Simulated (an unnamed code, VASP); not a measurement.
# H15C19 (amorphous poly(p-phenylene) at 300 K) in two plane-wave programs

One calculation is typed for both programs; each brings its own data sets. How far apart do they land? Of the first pair: The structure shown is the start of the unnamed-code relaxation below; VASP solves that cell, so the two are compared at the walk's first step.

Calculated with the unnamed code; plane waves, with VASP 6.6.1 beside it; PBE with D3(BJ).

## (1) The structure

The cell holds 136 atoms: 76 C and 60 H. Its edges and angles: a = 11.570 Å, b = 10.433 Å, c = 11.186 Å, α = 90.9°, β = 91.1°, γ = 90.1°. As first built, before any earlier steps moved the atoms or strained the cell (in the runner's words): 2 poly(p-phenylene) chains of 6 units placed at random, at 1.2 g/cm^3; overlaps pushed apart, then 20 ps at 800 K with MMFF94 bonds, angles, torsions, charges and radii (Halgren, J. Comput. Chem. 17, 490 (1996)) in harmonic and 12-6 forms; charges of ions scaled by 0.8. Snapshot after 30 ps at 300 K and fixed volume.

## (2) the unnamed code: relaxation, PBE with D3(BJ)

The unnamed code runs on its default PAW (the set named soft_2) files.

The two programs are compared at the cell with which this relaxation starts, whose forces are those of its first step.

input.yaml

```yaml
crystal:
  lattice:
    - [11.56954, -0.00577, -0.10877]
    - [-0.01714, 10.4325, -0.08235]
    - [-0.10959, -0.08344, 11.1851]
  atoms:
    - { symbol: C, position: [0.42116, 0.7841, 0.82252] }
    - { symbol: C, position: [0.3432, 0.89412, 0.84713] }
    - { symbol: C, position: [0.28603, 0.9047, 0.95612] }
    - { symbol: C, position: [0.21299, 0.00579, 0.97946] }
    - { symbol: C, position: [0.19394, 0.10143, 0.89438] }
    - { symbol: C, position: [0.2516, 0.09076, 0.78545] }
    - { symbol: C, position: [0.3244, 0.98931, 0.76243] }
    - { symbol: C, position: [0.10889, 0.20204, 0.9156] }
    - { symbol: C, position: [0.08193, 0.24268, 0.03205] }
    - { symbol: C, position: [0.98838, 0.32039, 0.05273] }
    - { symbol: C, position: [0.91562, 0.35971, 0.95844] }
    - { symbol: C, position: [0.95081, 0.33139, 0.84166] }
    - { symbol: C, position: [0.0453, 0.25479, 0.82074] }
    - { symbol: C, position: [0.8014, 0.4137, 0.98209] }
    - { symbol: C, position: [0.73509, 0.47648, 0.89509] }
    - { symbol: C, position: [0.62184, 0.51146, 0.91701] }
    - { symbol: C, position: [0.57134, 0.48953, 0.02843] }
    - { symbol: C, position: [0.63893, 0.43169, 0.11685] }
    - { symbol: C, position: [0.75002, 0.39242, 0.093] }
    - { symbol: C, position: [0.45181, 0.52591, 0.05491] }
    - { symbol: C, position: [0.4295, 0.60042, 0.15699] }
    - { symbol: C, position: [0.31829, 0.64042, 0.18033] }
    - { symbol: C, position: [0.22393, 0.60613, 0.10446] }
    - { symbol: C, position: [0.24588, 0.5254, 0.00583] }
    - { symbol: C, position: [0.35753, 0.48716, 0.98103] }
    - { symbol: C, position: [0.10889, 0.66129, 0.12303] }
    - { symbol: C, position: [0.02846, 0.66899, 0.02775] }
    - { symbol: C, position: [0.92461, 0.73136, 0.04095] }
    - { symbol: C, position: [0.89762, 0.79355, 0.14872] }
    - { symbol: C, position: [0.97575, 0.7824, 0.24565] }
[... 100 atom lines left out ...]
    - { symbol: H, position: [0.91145, 0.28392, 0.34027] }
    - { symbol: H, position: [0.73957, 0.20984, 0.66945] }
    - { symbol: H, position: [0.62353, 0.40325, 0.64218] }
    - { symbol: H, position: [0.86116, 0.0296, 0.47724] }
    - { symbol: H, position: [0.91159, 0.08885, 0.61764] }
    - { symbol: H, position: [0.9897, 0.12539, 0.4861] }
kpoints:
  mp_grid: { grid: [1, 1, 1] }
hamiltonian:
  xc: pbe
  dispersion: d3bj
scf:
  occupations: { method: fixed }
output:
  forces: true
  eigenvalues: true
  stress: true
relax:
  f_tol: 0.05
  max_steps: 70
```

Command:

```bash
$ dft run input.yaml --threads 4 --pin off --max-ram 8192MiB --backend cpu --events-out ev --progress --plain --runs-dir out
```

Numbers of over 12 decimals in the logs are rounded to 6 here.

The log of the run:

```text
Warning: output.stress: scf.convergence.dr2_threshold = 1e-7 eV (the SCF's general default) is looser than the 1.08e-8 eV advised for a printed stress (1e-10 eV for each atom of the cell: 136, of which 108 are counted). What an SCF threshold leaves in a stress goes as its square root, and in the free energy as the threshold itself, and one threshold admits the most on a small cell: [figures from the program's tests c [...]
Engine: dft, x86_64-unknown-linux-gnu
Pseudopotentials: kind: paw
Pseudopotential: C, paw, valence charge 4, recommended cutoff 420 eV (normal), C.paw
Pseudopotential: H, paw, valence charge 1, recommended cutoff 420 eV (normal), H.paw
Functional definition: PBE
  parameter kappa = 0.804
  parameter beta = 0.066725
  exchange = pbe_x(kappa = kappa, mu = beta*pi^2/3)
  correlation = pbe_c(beta = beta)
Crystal: 136 atoms, lattice volume = 1349.828 Å³
Basis set: ecut = 420 eV, 26393 PW (Γ), exchange–correlation on 160×144×150 points (8 copies of the dense FFT grid, shifted against one another)
Bands: 318, of which v1, the nominal top of the filled ones, is band 182 counted from 1 (181 counted from 0)
Symmetry: 1 space group operations
Space group: P1 (ITA 1), of the structure as read, at distance tolerance 1.1e-4 Å
k-points: 1
Non-local potential: C, projectors of the file, l = 0: 2, l = 1: 2, l = 2: 1
Non-local potential: H, projectors of the file, l = 0: 2, l = 1: 1
PAW form: soft (Blöchl's): semilocal exchange-correlation on the pseudo side does not see the compensation charge
PAW one-centre angular grid: C, 110 points (default); XC on 64 Gauss nodes
PAW one-centre angular grid: H, 110 points (default); XC on 64 Gauss nodes
Initial density: superposition of atomic densities (neutral atoms: chi_scale 0, normalization atom), corrected by the library's trained network
Initial wavefunctions: pseudopotential atomic-orbital guess
Functional: x = pbe(κ = 0.804, μ = 0.219515), c = pbe(β = 0.066725)
SCF iter   1: F=—  HF=-20035.930053 eV  |F-HF|=—  |Δ(HF+E_count)|=         —  Δρ=3.41e-3  dr2=2.15e-1  ethr=1.77e-3  ⟨swp⟩=4.0  Hψ=1100  notcnv=0  defer=132
preconditioner: auto → Resta (q_TF=auto, 2.193 Å⁻¹)  ε∞=2.6  [insulator: Δε(μ)=2.639 eV  Ē_g=15.164 eV  n_scr=246 (ndim 8)  ℏωp=19.3 eV  f_vac=0.159  ε∞_Penn≈2.6]
SCF iter   2: F=—  HF=-20035.915496 eV  |F-HF|=—  |Δ(HF+E_count)|=   1.46e-2  Δρ=1.67e-3  dr2=3.74e-2  ethr=5.91e-5  ⟨swp⟩=3.0  Hψ=550  notcnv=0  defer=134
SCF iter   3: F=—  HF=-20035.924836 eV  |F-HF|=—  |Δ(HF+E_count)|=   9.34e-3  Δρ=6.24e-4  dr2=6.29e-3  ethr=1.03e-5  ⟨swp⟩=2.0  Hψ=308  notcnv=0  defer=134
SCF iter   4: F=—  HF=-20035.926432 eV  |F-HF|=—  |Δ(HF+E_count)|=   1.60e-3  Δρ=1.83e-4  dr2=7.87e-4  ethr=1.73e-6  ⟨swp⟩=2.0  Hψ=332  notcnv=0  defer=134
SCF iter   5: F=—  HF=-20035.926690 eV  |F-HF|=—  |Δ(HF+E_count)|=   2.58e-4  Δρ=7.41e-5  dr2=1.32e-4  ethr=2.16e-7  ⟨swp⟩=2.0  Hψ=332  notcnv=0  defer=134
SCF iter   6: F=-20035.926713 eV  HF=-20035.926710 eV  |F-HF|=2.98e-6  |Δ(HF+E_count)|=   1.96e-5  Δρ=2.86e-5  dr2=1.43e-5  ethr=1.72e-8  ⟨swp⟩=17.0  Hψ=2494  notcnv=0
SCF 1 converged in 6 iterations: F = -20035.926713 eV  dr2 = 1.43e-5
  greatest PAW one-centre occupation: 0.681 electrons in one spin orbital (limit 2), on the C atom at site 27 (counted from 0), in its partial waves of l = 0
relax step   1: F+E_penalty+E_count = -20035.92671259 eV  Δ(F+E_penalty+E_count) = +0.000e0 eV  max|allowed force component| = 6.265e-1 eV/Å  Δτ_max = 0.0000 Å  (6 SCF iters, dr2 threshold 6.25e-5 eV, accepted)
Initial density: handed on by an earlier stage of this run
Initial wavefunctions: those handed on with the density
iter 1 solved again at ethr=2.81e-4 eV; its pass at ethr=3.10e-3 eV (dr2=1.02e0 eV) is discarded
SCF iter   1: F=—  HF=-20036.396030 eV  |F-HF|=—  |Δ(HF+E_count)|=         —  Δρ=1.28e-2  dr2=1.03e0  ethr=2.81e-4  ⟨swp⟩=1.0  Hψ=1087  notcnv=0  defer=132
[...]
- { symbol: C, position: [0.971775, 0.783358, 0.246679] }
    - { symbol: C, position: [0.074928, 0.716368, 0.234691] }
    - { symbol: C, position: [0.787663, 0.872934, 0.157601] }
    - { symbol: C, position: [0.682815, 0.830672, 0.105097] }
    - { symbol: C, position: [0.583796, 0.905705, 0.110762] }
    - { symbol: C, position: [0.584858, 0.026375, 0.167836] }
    - { symbol: C, position: [0.689418, 0.068476, 0.220157] }
    - { symbol: C, position: [0.788912, 0.993312, 0.215474] }
    - { symbol: C, position: [0.477023, 0.106115, 0.173617] }
    - { symbol: H, position: [0.442666, 0.766457, 0.723175] }
    - { symbol: H, position: [0.390509, 0.688677, 0.852835] }
    - { symbol: H, position: [0.510980, 0.792930, 0.863926] }
    - { symbol: H, position: [0.300414, 0.824568, 0.018645] }
    - { symbol: H, position: [0.169641, 0.00383395, 0.060097] }
    - { symbol: H, position: [0.242257, 0.160153, 0.715195] }
    - { symbol: H, position: [0.369720, 0.978316, 0.672958] }
    - { symbol: H, position: [0.140222, 0.211498, 0.105189] }
    - { symbol: H, position: [0.974560, 0.351101, 0.142921] }
    - { symbol: H, position: [0.899116, 0.361101, 0.764650] }
    - { symbol: H, position: [0.066239, 0.226269, 0.727027] }
    - { symbol: H, position: [0.771767, 0.498946, 0.808709] }
    - { symbol: H, position: [0.570801, 0.560099, 0.848357] }
    - { symbol: H, position: [0.604573, 0.414013, 0.204772] }
    - { symbol: H, position: [0.799748, 0.338777, 0.160185] }
    - { symbol: H, position: [0.499078, 0.632691, 0.217263] }
    - { symbol: H, position: [0.302718, 0.703969, 0.258316] }
    - { symbol: H, position: [0.175547, 0.491291, 0.948972] }
    - { symbol: H, position: [0.374013, 0.424124, 0.905826] }
    - { symbol: H, position: [0.046522, 0.629043, 0.941597] }
    - { symbol: H, position: [0.862144, 0.738536, 0.965538] }
    - { symbol: H, position: [0.950913, 0.826216, 0.333223] }
    - { symbol: H, position: [0.131715, 0.706725, 0.312902] }
    - { symbol: H, position: [0.678828, 0.736774, 0.061053] }
[...]
- { symbol: C, position: [0.586899, 0.169837, 0.884180] }
    - { symbol: C, position: [0.672987, 0.071693, 0.843795] }
    - { symbol: C, position: [0.783931, 0.063198, 0.895034] }
    - { symbol: C, position: [0.864117, 0.974926, 0.852506] }
    - { symbol: C, position: [0.835752, 0.890173, 0.757635] }
    - { symbol: C, position: [0.723671, 0.897817, 0.707320] }
    - { symbol: C, position: [0.644708, 0.986839, 0.749408] }
    - { symbol: C, position: [0.918663, 0.795246, 0.711332] }
    - { symbol: C, position: [0.878202, 0.680657, 0.657364] }
    - { symbol: C, position: [0.953748, 0.590086, 0.611908] }
    - { symbol: C, position: [0.073934, 0.608988, 0.619068] }
    - { symbol: C, position: [0.115067, 0.722792, 0.673533] }
    - { symbol: C, position: [0.039040, 0.814267, 0.718255] }
    - { symbol: C, position: [0.150200, 0.506636, 0.574547] }
    - { symbol: C, position: [0.249111, 0.468571, 0.639263] }
[...]
- { symbol: C, position: [0.457665, 0.688389, 0.487521] }
    - { symbol: C, position: [0.703294, 0.449329, 0.473388] }
    - { symbol: C, position: [0.788230, 0.413721, 0.391333] }
    - { symbol: C, position: [0.853391, 0.302990, 0.406729] }
    - { symbol: C, position: [0.838863, 0.224455, 0.505869] }
    - { symbol: C, position: [0.755697, 0.261252, 0.589148] }
    - { symbol: C, position: [0.688700, 0.370658, 0.572875] }
    - { symbol: C, position: [0.909444, 0.105231, 0.522586] }
[...]
- { symbol: H, position: [0.368980, 0.690573, 0.518850] }
    - { symbol: H, position: [0.802514, 0.473727, 0.314160] }
    - { symbol: H, position: [0.918081, 0.277054, 0.340844] }
    - { symbol: H, position: [0.744031, 0.203179, 0.668194] }
    - { symbol: H, position: [0.626408, 0.397876, 0.640666] }
    - { symbol: H, position: [0.867031, 0.021807, 0.478901] }
    - { symbol: H, position: [0.920051, 0.082289, 0.617431] }
    - { symbol: H, position: [0.995310, 0.115304, 0.483616] }
```

The job ended after 32 s (4 threads of Intel Xeon Platinum 8559C (Emerald Rapids), shared host; peak memory 1.6 GiB).

Reading the cycles: dr2 is the Hartree energy of the density residual (eV), the measure of convergence; HF is the Harris–Foulkes estimate of the energy, which meets the free energy F at convergence.

## (3) VASP: single point, PBE with D3(BJ), start cell, pair 1

The same cell, functional and mesh now go to VASP, with its own data sets.

Lines of VASP's logs that name or quote its potential files are left out.

INCAR

```
SYSTEM = H15C19
PREC = Accurate
ENCUT = 520
EDIFF = 1E-06
NELM = 120
ISMEAR = 0
SIGMA = 0.01
LREAL = Auto
ALGO = Normal
GGA = PE
IVDW = 12
NBANDS = 277
LORBIT = 11
LWAVE = .FALSE.
LCHARG = .FALSE.
ISIF = 2
LASPH = .TRUE.
GGA_COMPAT = .FALSE.
EFERMI = MIDGAP
```

POSCAR

```
H15C19
1.0
   11.5695400000     -0.0057700000     -0.1087700000
   -0.0171400000     10.4325000000     -0.0823500000
   -0.1095900000     -0.0834400000     11.1851000000
C H
76 60
Direct
    0.4211558642      0.7841036400      0.8225210376
    0.3431996764      0.8941159825      0.8471323707
    0.2860258902      0.9047044466      0.9561213979
    0.2129936057      0.0057852872      0.9794587203
    0.1939362971      0.1014278657      0.8943815465
    0.2516031921      0.0907634538      0.7854503983
    0.3243959123      0.9893111826      0.7624298682
    0.1088896955      0.2020441881      0.9156004212
    0.0819282363      0.2426788477      0.0320512054
    0.9883772579      0.3203932640      0.0527299872
    0.9156198527      0.3597081344      0.9584370221
    0.9508085121      0.3313888294      0.8416562491
    0.0453010727      0.2547945662      0.8207445378
    0.8013989977      0.4137042298      0.9820865895
    0.7350905842      0.4764752408      0.8950920009
    0.6218364444      0.5114597043      0.9170106532
    0.5713369696      0.4895344887      0.0284268793
    0.6389281239      0.4316929149      0.1168470665
    0.7500227069      0.3924167180      0.0929983180
    0.4518097977      0.5259131054      0.0549080738
    0.4294981344      0.6004196061      0.1569910923
    0.3182873884      0.6404201177      0.1803254969
    0.2239273583      0.6061258587      0.1044578093
    0.2458822248      0.5253970966      0.0058301723
    0.3575302837      0.4871622335      0.9810289026
    0.1088908746      0.6612886567      0.1230298505
    0.0284633348      0.6689939805      0.0277500971
    0.9246109153      0.7313636840      0.0409471286
    0.8976242773      0.7935479273      0.1487231464
    0.9757459334      0.7824037777      0.2456538463
[... 100 atom lines left out ...]
    0.9114499073      0.2839157376      0.3402668610
    0.7395679707      0.2098371339      0.6694462183
    0.6235328276      0.4032476536      0.6421783542
    0.8611585539      0.0295988501      0.4772425531
    0.9115928599      0.0888469506      0.6176404772
    0.9897040799      0.1253937954      0.4860999269
```

KPOINTS

```
Automatic mesh
0
Gamma
1 1 1
0 0 0
```

Potentials, in the order of the species: C and H (PBE family, release 64).

Command:

```bash
$ export OMP_NUM_THREADS=3
$ mpirun -np 1 vasp_gam
```

The log of the run:

```text
[banner, memory and clock lines left out]
running    1 mpi-ranks, on    1 nodes
[...]
Offloading initialized ...    1 GPUs detected
[...]
LDA part: xc-table for (Slater+PW92), standard interpolation
 POSCAR, INCAR and KPOINTS ok, starting setup
[...]
entering main loop
       N       E                     dE             d eps       ncg     rms          rms(c)
DAV:   1     0.247348358650E+04    0.24735E+04   -0.18926E+05   562   0.122E+03
DAV:   2    -0.687982046640E+03   -0.31615E+04   -0.29990E+04   703   0.285E+02
DAV:   3    -0.980841964812E+03   -0.29286E+03   -0.28942E+03   692   0.879E+01
DAV:   4    -0.988614165270E+03   -0.77722E+01   -0.77444E+01   708   0.162E+01
[...]
DAV:  15    -0.905771620186E+03    0.49493E-05   -0.49824E-05   652   0.167E-02    0.978E-03
DAV:  16    -0.905771617835E+03    0.23509E-05   -0.13714E-05   652   0.108E-02    0.517E-03
DAV:  17    -0.905771618347E+03   -0.51262E-06   -0.52705E-06   708   0.743E-03
   1 F= -.91620592E+03 E0= -.91620592E+03  d E =0.000000E+00
```

(Part 1 of 2 ends here.)

[Lines on the potential files, build, host, timing and source positions are cut from VASP's logs without a mark.]

[Logs are printed without paths, hosts, clocks, repeated set-up lines and the standing remarks that a program may print on its own settings, such as how far it seeks lower states.]

[Hosts, paths, dates, database ids (printed as entryN), source tags and the programs' standing remarks are cut or masked in the printed files.]

[VASP runs that did not converge can be left out without a line of their own.]

[The MMFF94 radii named for the starting cell were scaled by 0.96; in molecules described by MMFF94, hydrogen bound to N, O or S took a small fixed 12-6 site in their place.]
